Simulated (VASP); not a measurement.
A run of VASP 6.6.1 is set up as follows.

File INCAR:

```
PREC = Accurate
ENCUT = 900
EDIFF = 1E-8
ISMEAR = -1
SIGMA = 0.05
LREAL = False
LASPH = True
NELM = 100
ALGO = Normal
ISIF = 2
LWAVE = False
LCHARG = False
GGA = PE
ADDGRID = False
```

The input KPOINTS:

```
Automatic mesh
0
Gamma
  11 11 11
```

POSCAR

```
RbAu
1.0
    4.0980000000      0.0000000000      0.0000000000
    0.0000000000      4.0980000000      0.0000000000
    0.0000000000      0.0000000000      4.0980000000
Au Rb
1 1
Direct
    0.0000000000      0.0000000000      0.0000000000
    0.5000000000      0.5000000000      0.5000000000
```

Potentials or basis: VASP PAW PBE potentials, release 64 (Au, Rb_sv).

The run is started by

```bash
$ cat potpaw_PBE.64/Au/POTCAR potpaw_PBE.64/Rb_sv/POTCAR > POTCAR
$ mpirun -np 1 vasp_std > vasp.out
```

**Question.** Estimate the band gap on the k mesh.

**Answer.** 0.65 eV, indirect (least direct gap 1.97 eV).

**Question.** What does it give for the pressure?

**Answer.** 1.0 GPa.

Caveat: spin-orbit coupling is left out, which moves the levels of the heavy elements; an odd mesh through Γ misses points on the zone boundary, where band edges often lie.

Timing: the PBE single point behind this (2 atoms in its input) took 80 s of wall time on one MPI rank of Intel Xeon Platinum 8488C (Sapphire Rapids). The host was shared with other jobs.
